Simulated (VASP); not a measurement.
# ScPd (Pm-3m) in VASP: a series of runs

The runs below take ScPd through single point, with r2SCAN.

Program: VASP 6.6.1. These are calculated values, not measurements. Logs are shortened: lines on timing, memory, paths and dates and some standing lists are left out, and cuts for length are marked.

### 1 The cell of the first run

It takes space group Pm-3m (No. 221, cubic). The conventional cell has a = 3.320 Å, b = 3.320 Å, c = 3.320 Å, α = 90.00°, β = 90.00°, γ = 90.00°. Sc (site symmetry m-3m) has 8 Pd at 2.88 Å and 6 Sc at 3.32 Å within 3.8 Å. Pd (site symmetry m-3m) has 8 Sc at 2.88 Å and 6 Pd at 3.32 Å within 3.8 Å.

### 2 Single point, r2SCAN

File POSCAR:

```
ScPd
1.0
    3.3198448000      0.0000000000      0.0000000000
    0.0000000000      3.3198448000      0.0000000000
    0.0000000000      0.0000000000      3.3198448000
Sc Pd
1 1
Direct
    0.5000000000      0.5000000000      0.5000000000
    0.0000000000      0.0000000000      0.0000000000
```

File INCAR.step1:

```
SYSTEM = ScPd
ALGO = Normal
EDIFF = 1E-4
ENCUT = 520
GGA = PE
ISMEAR = -1
LASPH = .True.
LCHARG = .False.
LREAL = .False.
LWAVE = .True.
NBANDS = 18
NELM = 80
PREC = Accurate
SIGMA = 0.1
```

File INCAR.step2:

```
SYSTEM = ScPd
ALGO = Normal
EDIFF = 1E-7
ENCUT = 520
ISIF = 2
ISMEAR = -1
ISTART = 1
LASPH = .True.
LCHARG = .True.
LELF = .True.
LMIXTAU = .True.
LREAL = .False.
LVHAR = .True.
LWAVE = .False.
METAGGA = R2SCAN
NBANDS = 18
NELM = 80
PREC = Accurate
SIGMA = 0.1
```

File KPOINTS:

```
k-points
0
Gamma
  10 10 10
  0 0 0
```

Potentials or basis: VASP PAW PBE potentials, release 64 (Sc_sv, Pd).

Started as:

```console
$ cat potpaw_PBE.64/Sc_sv/POTCAR potpaw_PBE.64/Pd/POTCAR > POTCAR
$ cp INCAR.step1 INCAR
$ mpirun -np 1 vasp_std > vasp.out
$ cp INCAR.step2 INCAR
$ mpirun -np 1 vasp_std > vasp.out
```

OUTCAR:

```text
SYSTEM = ScPd
   EDIFF = 1E-7
   ENCUT = 520
   ISIF = 2
   ISMEAR = -1
   ISTART = 1
   LASPH = .True.
   LREAL = .False.
   METAGGA = R2SCAN
   NELM = 80
   PREC = Accurate

 ion  position               nearest neighbor table
   1  0.500  0.500  0.500-   2 2.88   2 2.88   2 2.88   2 2.88   2 2.88   2 2.88   2 2.88   2 2.88

   2  0.000  0.000  0.000-   1 2.88   1 2.88   1 2.88   1 2.88   1 2.88   1 2.88   1 2.88   1 2.88

  LATTYP: Found a simple cubic cell.
 ALAT       =     3.3198448000

  Lattice vectors:

 A1 = (   3.3198448000,   0.0000000000,   0.0000000000)
 A2 = (   0.0000000000,   3.3198448000,   0.0000000000)
 A3 = (   0.0000000000,   0.0000000000,   3.3198448000)

Analysis of symmetry for initial positions (statically):
=====================================================================
 Subroutine PRICEL returns:
 Original cell was already a primitive cell.

 Routine SETGRP: Setting up the symmetry group for a
 simple cubic supercell.

 Subroutine GETGRP returns: Found 48 space group operations
 (whereof 48 operations were pure point group operations)
 out of a pool of 48 trial point group operations.

The static configuration has the point symmetry O_h .

Analysis of symmetry for dynamics (positions and initial velocities):
=====================================================================
 Subroutine PRICEL returns:
 Original cell was already a primitive cell.

 Routine SETGRP: Setting up the symmetry group for a
 simple cubic supercell.

 Subroutine GETGRP returns: Found 48 space group operations
 (whereof 48 operations were pure point group operations)
 out of a pool of 48 trial point group operations.

The dynamic configuration has the point symmetry O_h .

 Subroutine INISYM returns: Found 48 space group operations
 (whereof 48 operations are pure point group operations),
 and found     1 'primitive' translations

----------------------------------------------------------------------------------------

                                     Primitive cell

  volume of cell :      36.5892

  direct lattice vectors                    reciprocal lattice vectors
     3.319844800  0.000000000  0.000000000     0.301218900  0.000000000  0.000000000
     0.000000000  3.319844800  0.000000000     0.000000000  0.301218900  0.000000000
     0.000000000  0.000000000  3.319844800     0.000000000  0.000000000  0.301218900

  length of vectors
     3.319844800  3.319844800  3.319844800     0.301218900  0.301218900  0.301218900

  position of ions in fractional coordinates (direct lattice)
     0.500000000  0.500000000  0.500000000
     0.000000000  0.000000000  0.000000000

  ion indices of the primitive-cell ions
   primitive index   ion index
                 1           1
                 2           2

----------------------------------------------------------------------------------------

 KPOINTS: k-points

Automatic generation of k-mesh.
 Grid dimensions read from file:
 generate k-points for:   10   10   10

 Generating k-lattice:

  Cartesian coordinates                     Fractional coordinates (reciprocal lattice)
     0.030121890  0.000000000  0.000000000     0.100000000  0.000000000  0.000000000
     0.000000000  0.030121890  0.000000000     0.000000000  0.100000000  0.000000000
     0.000000000  0.000000000  0.030121890     0.000000000  0.000000000  0.100000000

  Length of vectors
     0.030121890  0.030121890  0.030121890

  Shift w.r.t. Gamma in fractional coordinates (k-lattice)
     0.000000000  0.000000000  0.000000000

 Subroutine IBZKPT returns following result:
 ===========================================

 Found     56 irreducible k-points:

 Following reciprocal coordinates:
            Coordinates               Weight
  0.000000  0.000000  0.000000      1.000000
  0.100000  0.000000  0.000000      6.000000
  0.200000  0.000000  0.000000      6.000000
  0.300000  0.000000  0.000000      6.000000
  0.400000  0.000000  0.000000      6.000000
  0.500000  0.000000  0.000000      3.000000
[... 16 lines left out ...]
  0.200000  0.100000  0.100000     24.000000
  0.300000  0.100000  0.100000     24.000000
 [... further k-points ...]
   k-points           NKPTS =     56   k-points in BZ     NKDIM =     56   number of bands    NBANDS=     18
   number of dos      NEDOS =    301   number of ions     NIONS =      2
   total plane-waves  NPLWV =  21952
   dimension x,y,z NGX =    28 NGY =   28 NGZ =   28
   dimension x,y,z NGXF=    56 NGYF=   56 NGZF=   56
   ions per type =               1   1
   NGX,Y,Z   is equivalent  to a cutoff of  14.02, 14.02, 14.02 a.u.
   NGXF,Y,Z  is equivalent  to a cutoff of  28.04, 28.04, 28.04 a.u.
 SYSTEM =  ScPd
   PREC   = accura    normal or accurate (medium, high low for compatibility)
   ISTART =      1    job   : 0-new  1-cont  2-samecut
   ICHARG =      0    charge: 1-file 2-atom 10-const
   ISPIN  =      1    spin polarized calculation?
   LNONCOLLINEAR =      F non collinear calculations
   LSORBIT =      F    spin-orbit coupling
   LASPH  =      T    aspherical Exc in radial PAW
   ENCUT  =  520.0 eV  38.22 Ry    6.18 a.u.   6.17  6.17  6.17*2*pi/ulx,y,z
   NELM   =     80;   NELMIN=  2; NELMDL=  0     # of ELM steps
   EDIFF  = 0.1E-06   stopping-criterion for ELM
   LREAL  =      F    real-space projection
   EDIFFG = 0.1E-05   stopping-criterion for IOM
   NSW    =      0    number of steps for IOM
   IBRION =     -1    ionic relax: 0-MD 1-quasi-New 2-CG
   NFREE  =      0    steps in history (QN), initial steepest desc. (CG)
   ISIF   =      2    stress and relaxation
   ISYM   =      2    0-nonsym 1-usesym 2-fastsym
   POTIM  = 0.5000    time-step for ionic-motion
   TEBEG  =    0.0;   TEEND  =   0.0 temperature during run
   PSTRESS=    0.0 pullay stress
   NELECT =      21.0000    total number of electrons
   NUPDOWN=      -1.0000    fix difference up-down
   EMIN   =  10.00;   EMAX   =-10.00  energy-range for DOS
   EFERMI =   0.00;   METHOD = LEGACY
   ISMEAR =    -1;   SIGMA  =   0.10  broadening in eV -4-tet -1-fermi 0-gaus
   EFERMI_NEDOS =   21; number of points for ismear=-14 and -15
   IALGO  =     38    algorithm
   IMIX   =      4    mixing-type and parameters
     AMIX     =   0.40;   BMIX     =  1.00
     AMIX_MAG =   1.60;   BMIX_MAG =  1.00
  volume/ion in A,a.u.               =      18.29       123.46
  Fermi-wavevector in a.u.,A,eV,Ry     =   1.360495  2.570962 25.183642  1.850945
  Thomas-Fermi vector in A             =   2.487152
   LORBIT       =      0    0 simple, 1 ext, 2 COOP (PROOUT), +10 PAW based schemes
   METAGGA = R2SCAN    functional components
   LHFCALC =     F    Hartree Fock is set to
   AEXX    =    0.0000 exact exchange contribution
   IVDW    =     0    specifies the selected vdW correction
   LEPSILON=     F    determine dielectric tensor
   LRPA    =     F    only Hartree local field effects (RPA)
 non-spin polarized calculation
  energy-cutoff  :      520.00
  volume of cell :       36.59
 maximum number of plane-waves:      1021
 NGX is ok and might be reduce to    28
   NGX = 13   NGY = 13   NGZ = 13

 number of electron      20.9999998 magnetization

 Free energy of the ion-electron system (eV)
  ---------------------------------------------------
  ext. energy  EPLUGINS =         0.00000000
  ---------------------------------------------------
  free energy    TOTEN  =       -36.17234443 eV

  energy without entropy =      -36.11896144  energy(sigma->0) =      -36.14565293

 E-fermi :   7.1223     XC(G=0): -12.4320

 val. band max:        7.0494463877   @ k =   0.5000   0.4000   0.3000
 cond. band min:       7.1323729236   @ k =   0.4000   0.2000   0.2000
 fundamental gap:      0.0829265359
 Fermi energy:         7.1223087920

 k-point     1 :       0.0000    0.0000    0.0000
  band No.  band energies     occupation
      1     -45.0270      2.00000
      2     -22.5823      2.00000
      3     -22.5823      2.00000
      4     -22.5823      2.00000
      5       0.0926      2.00000
      6       2.3439      2.00000
[... 10 lines left out ...]
     17      14.8595      0.00000
     18      14.8595      0.00000

 k-point     2 :       0.1000    0.0000    0.0000
  band No.  band energies     occupation
      1     -45.0253      2.00000
      2     -22.6013      2.00000
      3     -22.5811      2.00000
      4     -22.5811      2.00000
      5       0.2670      2.00000
      6       2.3998      2.00000
[... 10 lines left out ...]
     17      15.3445      0.00000
     18      15.3445      0.00000

 k-point     3 :       0.2000    0.0000    0.0000
  band No.  band energies     occupation
      1     -45.0210      2.00000
      2     -22.6506      2.00000
      3     -22.5780      2.00000
      4     -22.5780      2.00000
      5       0.7652      2.00000
      6       2.5547      2.00000
[... 10 lines left out ...]
     17      16.5383      0.00000
     18      16.5383      0.00000

 k-point     4 :       0.3000    0.0000    0.0000
  band No.  band energies     occupation
      1     -45.0155      2.00000
      2     -22.7109      2.00000
      3     -22.5742      2.00000
      4     -22.5742      2.00000
      5       1.4906      2.00000
      6       2.7664      2.00000
[... 375 lines left out ...]
      4     -22.5968      2.00000
      5       0.6031      2.00000
      6       2.5606      2.00000
[... 10 lines left out ...]
     17      14.8489      0.00000
     18      15.1907      0.00000

 k-point    23 :       0.2000    0.1000    0.1000
  band No.  band energies     occupation
      1     -45.0178      2.00000
      2     -22.6471      2.00000
      3     -22.5955      2.00000
      4     -22.5937      2.00000
      5       1.0735      2.00000
      6       2.6953      2.00000
[... 10 lines left out ...]
     17      15.9364      0.00000
     18      15.9402      0.00000

 k-point    24 :       0.3000    0.1000    0.1000
  band No.  band energies     occupation
      1     -45.0125      2.00000
      2     -22.7061      2.00000
      3     -22.5904      2.00000
      4     -22.5897      2.00000
      5       1.7396      2.00000
      6       2.8787      2.00000
[... 10 lines left out ...]
     17      17.0575      0.00000
     18      17.2777      0.00000

 [... further k-points ...]

------------------------ aborting loop because EDIFF is reached ----------------------------------------

  FORCE on cell =-STRESS in cart. coord.  units (eV):
  Direction    XX          YY          ZZ          XY          YZ          ZX
  --------------------------------------------------------------------------------------
  -------------------------------------------------------------------------------------
  Total       -0.4514383     -0.4514383     -0.4514383     -0.0000000      0.0000000     -0.0000000
  in kB      -19.7676793    -19.7676793    -19.7676793     -0.0000000      0.0000000     -0.0000000
  external PRESSURE =     -19.7676793 kB  Pullay stress =       0.0000000 kB

 VOLUME and BASIS-vectors are now :
 -----------------------------------------------------------------------------
  energy-cutoff  :      520.00
  volume of cell :       36.59
      direct lattice vectors                 reciprocal lattice vectors
     3.319844800  0.000000000  0.000000000     0.301218900  0.000000000  0.000000000
     0.000000000  3.319844800  0.000000000     0.000000000  0.301218900  0.000000000
     0.000000000  0.000000000  3.319844800     0.000000000  0.000000000  0.301218900

 POSITION                                       TOTAL-FORCE (eV/Angst)
 -----------------------------------------------------------------------------------
      1.65992      1.65992      1.65992         0.000000      0.000000      0.000000
      0.00000      0.00000      0.00000         0.000000      0.000000      0.000000
 -----------------------------------------------------------------------------------
    total drift:                                0.000000      0.000000      0.000000

  FREE ENERGIE OF THE ION-ELECTRON SYSTEM (eV)
  ---------------------------------------------------
  free  energy   TOTEN  =       -36.1723444305 eV

  energy  without entropy=      -36.1189614367  energy(sigma->0) =      -36.14565293
```

Wall time 66 s (1 thread of Intel Xeon 6975P-C (Granite Rapids), shared host); peak memory 0.18 GiB.

What came out:

| Quantity | Value |
| --- | --- |
| Free energy | -36.1723 eV |
| Pressure | -2.0 GPa |
| Band gap on the k mesh | zero (an odd number of electrons rules out a gap without spin polarisation) |

Levels at points of the mesh, in eV from the Fermi level:
| k point | band 6 | band 7 | band 8 | band 9 | band 10 | band 11 | band 12 | band 13 | band 14 | band 15 |
| --- | --- | --- | --- | --- | --- | --- | --- | --- | --- | --- |
| (0.00, 0.00, 0.00) | -4.78 | -4.78 | -2.96 | -2.96 | -2.96 | 1.29 | 1.29 | 3.29 | 3.29 | 3.29 |
| (0.50, 0.00, 0.00) | -4.08 | -3.28 | -3.28 | -3.09 | -2.70 | -0.84 | 0.21 | 1.41 | 1.41 | 2.84 |
| (0.50, 0.50, 0.00) | -4.75 | -3.73 | -3.73 | -2.07 | -0.59 | 0.50 | 0.50 | 1.76 | 3.11 | 3.11 |
| (0.50, 0.50, 0.50) | -4.14 | -4.14 | -2.03 | -2.03 | -1.14 | -1.14 | -1.14 | 3.75 | 3.75 | 5.76 |

Caveat: the PAW data sets were made with another functional, which shifts forces and pressure a little.

### 3 Single point, r2SCAN

This run uses another cell than the first one, of 18.65 Å³/atom.

File POSCAR:

```
ScPd
1.0
    3.3414028400      0.0000000000      0.0000000000
    0.0000000000      3.3414028400      0.0000000000
    0.0000000000      0.0000000000      3.3414028400
Sc Pd
1 1
Direct
    0.5000000000      0.5000000000      0.5000000000
    0.0000000000      0.0000000000      0.0000000000
```

File INCAR.step1:

```
PREC     = Accurate       # precision mode
ENCUT    = 520            # plane-wave cutoff, eV
ISMEAR   = -1             # smearing method
SIGMA    = 0.1            # smearing width, eV
LREAL    = False          # projectors in reciprocal space
LASPH    = True           # aspherical terms in the spheres
NELM     = 80             # most SCF steps
NBANDS   = 18             # bands
GGA      = PE             # functional
ALGO     = Normal         # electronic algorithm
EDIFF    = 1E-4           # SCF threshold, eV
LWAVE    = True           # write WAVECAR
LCHARG   = False          # write CHGCAR
```

File INCAR.step2:

```
PREC     = Accurate       # precision mode
ENCUT    = 520            # plane-wave cutoff, eV
EDIFF    = 1E-7           # SCF threshold, eV
ISMEAR   = -1             # smearing method
SIGMA    = 0.1            # smearing width, eV
LREAL    = False          # projectors in reciprocal space
LASPH    = True           # aspherical terms in the spheres
NELM     = 80             # most SCF steps
ALGO     = Normal         # electronic algorithm
ISIF     = 2              # what is computed and relaxed
LWAVE    = False          # write WAVECAR
LCHARG   = True           # write CHGCAR
METAGGA  = R2SCAN         # meta-GGA
LMIXTAU  = True         
LELF     = True           # ELF
LVHAR    = True         
NBANDS   = 18             # bands
ISTART   = 1
```

File KPOINTS:

```
regular mesh
0
Gamma
  10 10 10
```

Potentials or basis: VASP PAW PBE potentials, release 64 (Sc_sv, Pd).

Started as:

```console
$ cat potpaw_PBE.64/Sc_sv/POTCAR potpaw_PBE.64/Pd/POTCAR > POTCAR
$ cp INCAR.step1 INCAR
$ mpirun -np 1 vasp_std > vasp.out
$ cp INCAR.step2 INCAR
$ mpirun -np 1 vasp_std > vasp.out
```

Run time: 69 s. Hardware: 1 thread of Intel Xeon 6975P-C (Granite Rapids), shared host; peak memory 0.18 GiB.

It converged, with:

| Item | Value |
| --- | --- |
| Free energy | -36.1590 eV |
| Pressure | -4.0 GPa |
| Band gap on the k mesh | zero (an odd number of electrons rules out a gap without spin polarisation) |

Levels at points of the mesh, in eV from the Fermi level:
```tsv
k point	band 8	band 9	band 10	band 11	band 12	band 13
(0.00, 0.00, 0.00)	-2.90	-2.90	-2.90	1.27	1.27	3.22
(0.50, 0.00, 0.00)	-3.21	-3.05	-2.64	-0.84	0.24	1.40
(0.50, 0.50, 0.00)	-3.65	-2.04	-0.58	0.49	0.49	1.73
(0.50, 0.50, 0.50)	-2.00	-2.00	-1.09	-1.09	-1.09	3.67
```

Caveat: the cell stands under tension; the PAW data sets were made with another functional, which shifts forces and pressure a little.

### 4 Single point, r2SCAN

This run uses another cell than the first one, of 19.01 Å³/atom.

File POSCAR:

```
ScPd
1.0
    3.3626862300      0.0000000000      0.0000000000
    0.0000000000      3.3626862300      0.0000000000
    0.0000000000      0.0000000000      3.3626862300
Sc Pd
1 1
Direct
    0.5000000000      0.5000000000      0.5000000000
    0.0000000000      0.0000000000      0.0000000000
```

File INCAR.step1:

```
  PREC = Accurate
  ENCUT = 520
  ISMEAR = -1
  SIGMA = 0.1
  LREAL = False
  LASPH = True
  NELM = 60
  NBANDS = 18
  GGA = PE
  ALGO = Normal
  EDIFF = 1E-4
  LWAVE = True
  LCHARG = False
```

File INCAR.step2:

```
  PREC = Accurate
  ENCUT = 520
  EDIFF = 1E-6
  ISMEAR = -1
  SIGMA = 0.1
  LREAL = False
  LASPH = True
  NELM = 60
  ALGO = Normal
  ISIF = 2
  LWAVE = False
  LCHARG = False
  METAGGA = R2SCAN
  LMIXTAU = True
  NBANDS = 18
  ISTART = 1
```

KPOINTS is that of step 3.

Started as:

```console
$ cat potpaw_PBE.64/Sc_sv/POTCAR potpaw_PBE.64/Pd/POTCAR > POTCAR
$ cp INCAR.step1 INCAR
$ mpirun -np 1 vasp_std > vasp.out
$ cp INCAR.step2 INCAR
$ mpirun -np 1 vasp_std > vasp.out
```

Wall time 66 s (1 thread of Intel Xeon 6975P-C (Granite Rapids), shared host); peak memory 0.19 GiB.

It converged, with:

```yaml
Free_energy: -36.1370 eV
Pressure: -5.9 GPa
Band_gap_on_the_k_mesh: zero (an odd number of electrons rules out a gap without spin polarisation)
```

Levels at points of the mesh, in eV from the Fermi level:
| k point | band 7 | band 8 | band 9 | band 10 | band 11 | band 12 | band 13 | band 14 |
| --- | --- | --- | --- | --- | --- | --- | --- | --- |
| (0.00, 0.00, 0.00) | -4.54 | -2.84 | -2.84 | -2.84 | 1.25 | 1.25 | 3.15 | 3.15 |
| (0.50, 0.00, 0.00) | -3.14 | -3.14 | -3.01 | -2.59 | -0.85 | 0.26 | 1.39 | 1.39 |
| (0.50, 0.50, 0.00) | -3.56 | -3.56 | -2.00 | -0.57 | 0.48 | 0.48 | 1.69 | 2.98 |
| (0.50, 0.50, 0.50) | -3.97 | -1.96 | -1.96 | -1.05 | -1.05 | -1.05 | 3.59 | 3.59 |

Caveat: the cell stands under tension; the PAW data sets were made with another functional, which shifts forces and pressure a little.

### 5 Overview

```csv
cell,gap on the mesh (eV),pressure (GPa)
"a = 3.320 Å, 2 atoms",none,-2.0
"a = 3.341 Å, 2 atoms",none,-4.0
"a = 3.363 Å, 2 atoms",none,-5.9
```

Alike in all rows: task single point; level r2SCAN; potentials or basis VASP PAW PBE potentials, release 64 (Sc_sv, Pd); no spin polarisation; k mesh 10 × 10 × 10; cutoff (eV) 520; smearing fermi-dirac 0.1 eV.

Caveats: the PAW data sets were made with another functional, which shifts forces and pressure a little; the cell stands under tension (at least some runs).

Absolute energies hang on the potentials; compare differences alone.
